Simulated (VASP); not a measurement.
# Sr2Rh (Fm-3m) in VASP: further runs, part 2 of 2

VASP 6.6.1. The steps go on from the part before.

## (3) Single point, PBEsol

This run uses another cell than the first one, of 31.79 Å³/atom.

Contents of INCAR:

```
PREC = Accurate ; ENCUT = 520
EDIFF = 1E-6 ; ISMEAR = -1
SIGMA = 0.15 ; LREAL = False
LASPH = True ; NELM = 80
ALGO = Normal ; ISIF = 2
LWAVE = False ; LCHARG = True
GGA = PS ; LELF = True
LVHAR = True ; NBANDS = 24
```

Contents of KPOINTS:

```
Automatic mesh
0
Gamma
  6 6 6
```

Contents of POSCAR:

```
Sr2Rh
1.0
    0.0000000000      3.6264512080      3.6264512080
    3.6264512080      0.0000000000      3.6264512080
    3.6264512080      3.6264512080      0.0000000000
Sr Rh
2 1
Direct
    0.7500000000      0.7500000000      0.7500000000
    0.2500000000      0.2500000000      0.2500000000
    0.0000000000      0.0000000000      0.0000000000
```

Potentials or basis: VASP PAW PBE potentials, release 64 (Sr_sv, Rh_pv).

Started as:

```
$ cat potpaw_PBE.64/Sr_sv/POTCAR potpaw_PBE.64/Rh_pv/POTCAR > POTCAR
$ mpirun -np 1 vasp_std > vasp.out
```

OUTCAR:

```text
PREC = Accurate
   ENCUT = 520
   EDIFF = 1E-6
   ISMEAR = -1
   LREAL = False
   LASPH = True
   NELM = 80
   ISIF = 2
   GGA = PS

 ion  position               nearest neighbor table
   1  0.750  0.750  0.750-   3 3.14   3 3.14   3 3.14   3 3.14   2 3.63   2 3.63   2 3.63   2 3.63
                             2 3.63   2 3.63
   2  0.250  0.250  0.250-   3 3.14   3 3.14   3 3.14   3 3.14   1 3.63   1 3.63   1 3.63   1 3.63
                             1 3.63   1 3.63
   3  0.000  0.000  0.000-   1 3.14   1 3.14   1 3.14   2 3.14   2 3.14   2 3.14   2 3.14   1 3.14

  LATTYP: Found a face centered cubic cell.
 ALAT       =     7.2529024160

  Lattice vectors:

 A1 = (   0.0000000000,   3.6264512080,   3.6264512080)
 A2 = (   3.6264512080,   0.0000000000,   3.6264512080)
 A3 = (   3.6264512080,   3.6264512080,   0.0000000000)

Analysis of symmetry for initial positions (statically):
=====================================================================
 Subroutine PRICEL returns:
 Original cell was already a primitive cell.

 Routine SETGRP: Setting up the symmetry group for a
 face centered cubic supercell.

 Subroutine GETGRP returns: Found 48 space group operations
 (whereof 48 operations were pure point group operations)
 out of a pool of 48 trial point group operations.

The static configuration has the point symmetry O_h .

Analysis of symmetry for dynamics (positions and initial velocities):
=====================================================================
 Subroutine PRICEL returns:
 Original cell was already a primitive cell.

 Routine SETGRP: Setting up the symmetry group for a
 face centered cubic supercell.

 Subroutine GETGRP returns: Found 48 space group operations
 (whereof 48 operations were pure point group operations)
 out of a pool of 48 trial point group operations.

The dynamic configuration has the point symmetry O_h .

 Subroutine INISYM returns: Found 48 space group operations
 (whereof 48 operations are pure point group operations),
 and found     1 'primitive' translations
[... 105 lines left out ...]
   IALGO  =     38    algorithm
   IMIX   =      4    mixing-type and parameters
     AMIX     =   0.40;   BMIX     =  1.00
     AMIX_MAG =   1.60;   BMIX_MAG =  1.00
  volume/ion in A,a.u.               =      31.79       214.56
  Fermi-wavevector in a.u.,A,eV,Ry     =   1.172031  2.214817 18.689726  1.373656
  Thomas-Fermi vector in A             =   2.308466
   LORBIT       =      0    0 simple, 1 ext, 2 COOP (PROOUT), +10 PAW based schemes
   GGA     = PS    functional components
   LHFCALC =     F    Hartree Fock is set to
   AEXX    =    0.0000 exact exchange contribution
   IVDW    =     0    specifies the selected vdW correction
   LEPSILON=     F    determine dielectric tensor
   LRPA    =     F    only Hartree local field effects (RPA)
 non-spin polarized calculation
  energy-cutoff  :      520.00
  volume of cell :       95.38
 maximum number of plane-waves:      2637
 NGX is ok and might be reduce to    40
   NGX = 19   NGY = 19   NGZ = 19

 number of electron      35.0000005 magnetization

 Free energy of the ion-electron system (eV)
  ---------------------------------------------------
  ext. energy  EPLUGINS =         0.00000000
  ---------------------------------------------------
  free energy    TOTEN  =       -12.05838644 eV

  energy without entropy =      -11.90129041  energy(sigma->0) =      -11.97983842

 E-fermi :   3.0584     XC(G=0):  -9.2022

 val. band max:        3.0021560356   @ k =  -0.3333   0.1667   0.0000
 cond. band min:       3.1042135841   @ k =   0.3333   0.1667   0.0000
 fundamental gap:      0.1020575485
 Fermi energy:         3.0584462169

 k-point     1 :       0.0000    0.0000    0.0000
  band No.  band energies     occupation
      1     -41.8151      2.00000
      2     -41.8151      2.00000
      3     -41.8151      2.00000
      4     -32.1103      2.00000
      5     -31.9915      2.00000
      6     -14.3392      2.00000
[... 421 lines left out ...]
     23       6.4446      0.00000
     24       7.3020      0.00000

------------------------ aborting loop because EDIFF is reached ----------------------------------------

  FORCE on cell =-STRESS in cart. coord.  units (eV):
  Direction    XX          YY          ZZ          XY          YZ          ZX
  --------------------------------------------------------------------------------------
  -------------------------------------------------------------------------------------
  Total       -0.3889281     -0.3889281     -0.3889281      0.0000000      0.0000000     -0.0000000
  in kB       -6.5328750     -6.5328750     -6.5328750      0.0000000      0.0000000     -0.0000000
  external PRESSURE =      -6.5328750 kB  Pullay stress =       0.0000000 kB

 VOLUME and BASIS-vectors are now :
 -----------------------------------------------------------------------------
  energy-cutoff  :      520.00
  volume of cell :       95.38
      direct lattice vectors                 reciprocal lattice vectors
     0.000000000  3.626451208  3.626451208    -0.137875838  0.137875838  0.137875838
     3.626451208  0.000000000  3.626451208     0.137875838 -0.137875838  0.137875838
     3.626451208  3.626451208  0.000000000     0.137875838  0.137875838 -0.137875838

 POSITION                                       TOTAL-FORCE (eV/Angst)
 -----------------------------------------------------------------------------------
      5.43968      5.43968      5.43968        -0.000000     -0.000000     -0.000000
      1.81323      1.81323      1.81323         0.000000      0.000000      0.000000
      0.00000      0.00000      0.00000        -0.000000     -0.000000     -0.000000
 -----------------------------------------------------------------------------------
    total drift:                               -0.000000      0.000000      0.000000

  FREE ENERGIE OF THE ION-ELECTRON SYSTEM (eV)
  ---------------------------------------------------
  free  energy   TOTEN  =       -12.0583864409 eV

  energy  without entropy=      -11.9012904080  energy(sigma->0) =      -11.97983842
```

OSZICAR:

```text
N       E                     dE             d eps       ncg     rms          rms(c)
DAV:   1     0.251063160709E+03    0.25106E+03   -0.18668E+04   824   0.133E+03
DAV:   2     0.129893161074E+01   -0.24976E+03   -0.24070E+03   896   0.350E+02
DAV:   3    -0.120722038050E+02   -0.13371E+02   -0.13179E+02  1368   0.666E+01
DAV:   4    -0.125423496361E+02   -0.47015E+00   -0.46979E+00   984   0.102E+01
DAV:   5    -0.125573929500E+02   -0.15043E-01   -0.15043E-01  1192   0.145E+00    0.226E+01
DAV:   6    -0.123110727455E+02    0.24632E+00   -0.17534E+00   904   0.565E+00    0.178E+01
DAV:   7    -0.123086409631E+02    0.24318E-02   -0.28801E+00   776   0.938E+00    0.759E+00
DAV:   8    -0.120561974676E+02    0.25244E+00   -0.52361E-01   960   0.354E+00    0.101E+00
DAV:   9    -0.120586776027E+02   -0.24801E-02   -0.71713E-02  1168   0.103E+00    0.444E-01
DAV:  10    -0.120584127316E+02    0.26487E-03   -0.16806E-03   968   0.225E-01    0.216E-01
DAV:  11    -0.120583933854E+02    0.19346E-04   -0.21626E-04  1224   0.877E-02    0.385E-02
DAV:  12    -0.120583896425E+02    0.37428E-05   -0.93145E-05  1264   0.560E-02    0.180E-02
DAV:  13    -0.120583877677E+02    0.18748E-05   -0.27059E-05   928   0.252E-02    0.106E-02
DAV:  14    -0.120583865217E+02    0.12460E-05   -0.29024E-06   720   0.918E-03    0.123E-03
DAV:  15    -0.120583864409E+02    0.80757E-07   -0.69787E-08   488   0.156E-03
   1 F= -.12058386E+02 E0= -.11979838E+02  d E =-.157096E+00
```

stdout:

```text
POSCAR found type information on POSCAR SrRh
 POSCAR found :  2 types and       3 ions
 scaLAPACK will be used
 -----------------------------------------------------------------------------
|                                                                             |
|                                                                             |
|     You enforced a specific xc type in the INCAR file but a different       |
|     I HOPE YOU KNOW WHAT YOU ARE DOING!                                     |
|                                                                             |
 -----------------------------------------------------------------------------

 LDA part: xc-table for (Slater+PW92), standard interpolation
 POSCAR, INCAR and KPOINTS ok, starting setup
 FFT: planning ... GRIDC
 FFT: planning ... GRID_SOFT
 FFT: planning ... GRID
 WAVECAR not read
 entering main loop
```

It took 65 s on 1 thread of Intel Xeon Platinum 8375C at 2.90GHz (Ice Lake), shared host; peak memory 0.25 GiB.

Results:

| Item | Value |
| --- | --- |
| Free energy | -12.0584 eV |
| Pressure | -0.7 GPa |
| Band gap on the k mesh | zero (an odd number of electrons rules out a gap without spin polarisation) |

Caveat: the PAW data sets were made with another functional, which shifts forces and pressure a little.

## (4) Single point, PBEsol

This run uses another cell than the first one, of 32.77 Å³/atom.

Contents of INCAR:

```
SYSTEM = Sr2Rh
PREC = Accurate
ENCUT = 520
EDIFF = 1E-7
ISMEAR = -1
SIGMA = 0.15
LREAL = .FALSE.
LASPH = .TRUE.
NELM = 80
ALGO = Normal
ISIF = 2
LWAVE = .FALSE.
LCHARG = .FALSE.
GGA = PS
NBANDS = 24
```

Contents of KPOINTS:

```
Automatic mesh
0
G
  6 6 6
  0 0 0
```

Contents of POSCAR:

```
Sr2Rh
1.0
    0.0000000000      3.6630845077      3.6630845077
    3.6630845077      0.0000000000      3.6630845077
    3.6630845077      3.6630845077      0.0000000000
Sr Rh
2 1
Direct
    0.7500000000      0.7500000000      0.7500000000
    0.2500000000      0.2500000000      0.2500000000
    0.0000000000      0.0000000000      0.0000000000
```

Started as:

```
$ cat potpaw_PBE.64/Sr_sv/POTCAR potpaw_PBE.64/Rh_pv/POTCAR > POTCAR
$ mpirun -np 1 vasp_std > vasp.out
```

It took 66 s on 1 thread of Intel Xeon Platinum 8375C at 2.90GHz (Ice Lake), shared host; peak memory 0.25 GiB.

The run converged. Its results:

* Free energy: -12.0385 eV
* Pressure: -1.6 GPa
* Band gap on the k mesh: zero (an odd number of electrons rules out a gap without spin polarisation)

Levels at points of the mesh, in eV from the Fermi level:
| k point | band 13 | band 14 | band 15 | band 16 | band 17 | band 18 | band 19 | band 20 | band 21 | band 22 |
| --- | --- | --- | --- | --- | --- | --- | --- | --- | --- | --- |
| (0.00, 0.00, 0.00) | -1.46 | -1.46 | -1.00 | -1.00 | -1.00 | 0.71 | 0.71 | 0.71 | 2.71 | 2.71 |
| (0.50, 0.00, 0.00) | -1.22 | -1.22 | -1.16 | -1.12 | -1.12 | -0.80 | 1.85 | 1.85 | 3.42 | 3.42 |
| (0.50, 0.50, 0.00) | -1.60 | -1.11 | -1.11 | -1.04 | -0.92 | -0.88 | 1.64 | 2.15 | 2.75 | 2.75 |

Caveat: the PAW data sets were made with another functional, which shifts forces and pressure a little.

## (5) Single point, PBEsol

This run uses another cell than the first one, of 33.74 Å³/atom.

Contents of INCAR:

```
SYSTEM = Sr2Rh
PREC = Accurate ; ENCUT = 520
EDIFF = 1E-6 ; ISMEAR = -1
SIGMA = 0.15 ; LREAL = .False.
LASPH = .True. ; NELM = 60
ALGO = Normal ; ISIF = 2
LWAVE = .False. ; LCHARG = .False.
GGA = PS ; NBANDS = 24
```

Contents of KPOINTS:

```
regular mesh
0
Gamma
  6 6 6
  0 0 0
```

Contents of POSCAR:

```
Sr2Rh
1.0
    0.0000000000      3.6989993912      3.6989993912
    3.6989993912      0.0000000000      3.6989993912
    3.6989993912      3.6989993912      0.0000000000
Sr Rh
2 1
Direct
    0.7500000000      0.7500000000      0.7500000000
    0.2500000000      0.2500000000      0.2500000000
    0.0000000000      0.0000000000      0.0000000000
```

Started as:

```
$ cat potpaw_PBE.64/Sr_sv/POTCAR potpaw_PBE.64/Rh_pv/POTCAR > POTCAR
$ mpirun -np 1 vasp_std > vasp.out
```

Run time: 34 s. Hardware: 1 thread of Intel Xeon Platinum 8375C at 2.90GHz (Ice Lake), shared host; peak memory 0.25 GiB.

It converged, with:

* Free energy: -12.0033 eV
* Pressure: -2.3 GPa
* Band gap on the k mesh: zero (an odd number of electrons rules out a gap without spin polarisation)

Levels at points of the mesh, in eV from the Fermi level:
```csv
k point,band 14,band 15,band 16,band 17,band 18,band 19,band 20,band 21
"(0.00, 0.00, 0.00)",-1.38,-0.96,-0.96,-0.96,0.75,0.75,0.75,2.67
"(0.50, 0.00, 0.00)",-1.16,-1.11,-1.06,-1.06,-0.81,1.83,1.83,3.36
"(0.50, 0.50, 0.00)",-1.06,-1.06,-1.06,-0.88,-0.86,1.62,2.16,2.65
```

Caveat: the PAW data sets were made with another functional, which shifts forces and pressure a little.

## (6) Single point, PBEsol

This run uses another cell than the first one, of 34.71 Å³/atom.

Contents of INCAR:

```
PREC = Accurate
ENCUT = 520
EDIFF = 1E-7
ISMEAR = -1
SIGMA = 0.15
LREAL = False
LASPH = True
NELM = 100
ALGO = Normal
ISIF = 2
LWAVE = False
LCHARG = False
GGA = PS
NBANDS = 24
```

Contents of KPOINTS:

```
regular mesh
0
Gamma
  6 6 6
```

Contents of POSCAR:

```
Sr2Rh
1.0
    0.0000000000      3.7342300772      3.7342300772
    3.7342300772      0.0000000000      3.7342300772
    3.7342300772      3.7342300772      0.0000000000
Sr Rh
2 1
Direct
    0.7500000000      0.7500000000      0.7500000000
    0.2500000000      0.2500000000      0.2500000000
    0.0000000000      0.0000000000      0.0000000000
```

Potentials or basis: VASP PAW PBE potentials, release 64 (Sr_sv, Rh_pv).

Started as:

```
$ cat potpaw_PBE.64/Sr_sv/POTCAR potpaw_PBE.64/Rh_pv/POTCAR > POTCAR
$ mpirun -np 1 vasp_std > vasp.out
```

Wall time 40 s (1 thread of Intel Xeon Platinum 8375C at 2.90GHz (Ice Lake), shared host); peak memory 0.25 GiB.

It converged, with:

```
Free energy            : -11.9549 eV
Pressure               : -3.0 GPa
Band gap on the k mesh : zero (an odd number of electrons rules out a gap without spin polarisation)
```

Levels at points of the mesh, in eV from the Fermi level:
| k point | band 14 | band 15 | band 16 | band 17 | band 18 | band 19 | band 20 | band 21 |
| --- | --- | --- | --- | --- | --- | --- | --- | --- |
| (0.00, 0.00, 0.00) | -1.30 | -0.93 | -0.93 | -0.93 | 0.78 | 0.78 | 0.78 | 2.64 |
| (0.50, 0.00, 0.00) | -1.10 | -1.06 | -1.02 | -1.02 | -0.81 | 1.81 | 1.81 | 3.30 |
| (0.50, 0.50, 0.00) | -1.07 | -1.01 | -1.01 | -0.88 | -0.81 | 1.59 | 2.16 | 2.56 |

Caveat: the PAW data sets were made with another functional, which shifts forces and pressure a little.

## (7) The runs side by side

| cell | gap on the mesh (eV) | pressure (GPa) |
| --- | --- | --- |
| a = 5.076 Å, angles 60.0°, 3 atoms | none | 0.4 |
| a = 5.129 Å, angles 60.0°, 3 atoms | none | -0.7 |
| a = 5.180 Å, angles 60.0°, 3 atoms | none | -1.6 |
| a = 5.231 Å, angles 60.0°, 3 atoms | none | -2.3 |
| a = 5.281 Å, angles 60.0°, 3 atoms | none | -3.0 |

Alike in all rows: task single point; level PBEsol; potentials or basis VASP PAW PBE potentials, release 64 (Sr_sv, Rh_pv); no spin polarisation; k mesh 6 × 6 × 6; cutoff (eV) 520; smearing fermi-dirac 0.15 eV.

Caveats: the PAW data sets were made with another functional, which shifts forces and pressure a little.

Absolute energies hang on the potentials; compare differences alone.
